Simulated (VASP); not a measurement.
# TiAu: electric field gradients with PBEsol

Crystal: TiAu.

```
Ti Au
1.0
     3.27555    0.00000    0.00000
     0.00000    3.27555    0.00000
     0.00000    0.00000    3.27555
Ti Au
1 1
Cartesian
  1.6378 1.6378 1.6378
  0.0000 0.0000 0.0000
```

```json
{
  "Program": "VASP 6.6.1",
  "Task": "electric field gradients",
  "Functional": "PBEsol",
  "Potentials or basis": "VASP PAW PBE potentials, release 64 (Ti_sv, Au)",
  "Cutoff": "520 eV",
  "k mesh": "10 × 10 × 10",
  "Occupations": "fermi-dirac, width 0.08 eV",
  "Spin": "no spin polarisation",
  "Dipole correction": "no",
  "Further INCAR settings": "ALGO = Normal; EDIFF = 1e-08; NBANDS = 18"
}
```

```yaml
Pressure: -7.5 GPa
Band_gap_on_the_k_mesh: zero (an odd number of electrons rules out a gap without spin polarisation)
Largest_electric_field_gradient_by_atom: zero within the noise of the run
```

Levels at points of the mesh, in eV from the Fermi level:
```csv
k point,band 10,band 11,band 12,band 13,band 14,band 15
"(0.00, 0.00, 0.00)",-4.27,0.27,0.27,1.90,1.90,1.90
"(0.50, 0.00, 0.00)",-3.80,-2.39,-0.73,0.26,0.26,1.40
"(0.50, 0.50, 0.00)",-2.05,-0.30,-0.30,0.68,1.87,1.87
"(0.50, 0.50, 0.50)",-1.83,-1.83,-1.83,2.14,2.14,2.22
```

It took 29 s on 1 thread of Intel(R) Xeon(R) Platinum 8259CL CPU @ 2.50GHz (Skylake/Cascade Lake) (shared host), peak memory 0.16 GiB.

Caveat: the pressure is far from zero, so the cell isn’t at rest at this level; the potentials were made for another functional, which shifts forces and pressure; spin-orbit coupling is left out, which moves the levels of the heavy elements.
